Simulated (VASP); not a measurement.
Here is a VASP 6.6.1 calculation.

Contents of INCAR:

```
SYSTEM = B8Rh15
PREC = Accurate
ENCUT = 520
EDIFF = 1E-6
ISMEAR = 1
SIGMA = 0.15
LREAL = Auto
LASPH = .True.
NELM = 100
ALGO = Fast
ISIF = 2
LWAVE = .False.
LCHARG = .False.
GGA = PE
NBANDS = 142
```

Contents of KPOINTS:

```
Automatic mesh
0
Gamma
  3 2 2
  0 0 0
```

File POSCAR:

```
B8Rh15
1.0
    5.4188340000      0.0000000000      0.0000000000
    0.0000000000      7.9582880000      0.0000000000
    0.0000000000      0.0000000000      7.4383990000
Rh B
15 8
Direct
    0.0954493162      0.1246503017      0.6422079536
    0.4429037686      0.3391928013      0.1005411245
    0.6014317840      0.0965814507      0.8437390896
    0.9161002164      0.3545296426      0.3793220826
   -0.0356102438      0.1191447206      0.1197616584
    0.4989220928      0.3737783805      0.6279681958
    0.4506353212      0.1178836453      0.3840843977
    1.0423148227      0.3984885945      0.8768318290
    0.3893588547      0.8339176717      0.6251037354
    0.3994569680      0.8768005129      0.1174611633
    0.6137100712      0.6238394489      0.8952101117
    0.8558549681      0.8872383106      0.3993927994
    0.0063039392      0.6327926308      0.1569489617
    0.5063987935      0.6066304713      0.3415643608
    1.0190461638      0.8626134164      0.8763297048
    0.7276521111      0.1599825239      0.5778285085
    0.8163964794      0.3957133745      0.1028932436
    0.2234000894      0.1357192652      0.9140113350
    0.3032381136      0.3749802721      0.3745689093
    0.6074184963      0.6249736124      0.6079953495
    0.7917297337      0.8621085339      0.1160279248
    0.2358332069      0.6365356469      0.9272375682
    0.2399427626      0.8832973876      0.3754888653
```

Potentials or basis: VASP PAW PBE potentials, release 64 (Rh_pv, B).

Command:

```sh
$ cat potpaw_PBE.64/Rh_pv/POTCAR potpaw_PBE.64/B/POTCAR > POTCAR
$ mpirun -np 1 vasp_std > vasp.out
```

Q: What does it give for the band gap on the k mesh?

A: None (metal or under the smearing width).

Q: Predict the largest force.

A: 0.613 eV/Å.

Stress tensor (GPa, compression positive):
```
-18.82  -0.74  -0.73
 -0.74 -16.07   0.49
 -0.73   0.49 -16.09
```

Caveat: the k mesh is coarse (spacing up to 0.42 Å⁻¹), so the values aren't converged; so large a pressure means that the cell lies far from this level's equilibrium, or that cutoff or potentials fall short.

The PBE single point behind this (23 atoms in its input) took 4.9 min of wall time on one MPI rank of Intel Xeon 6975P-C (Granite Rapids). The host was shared with other jobs, which can slow a run.
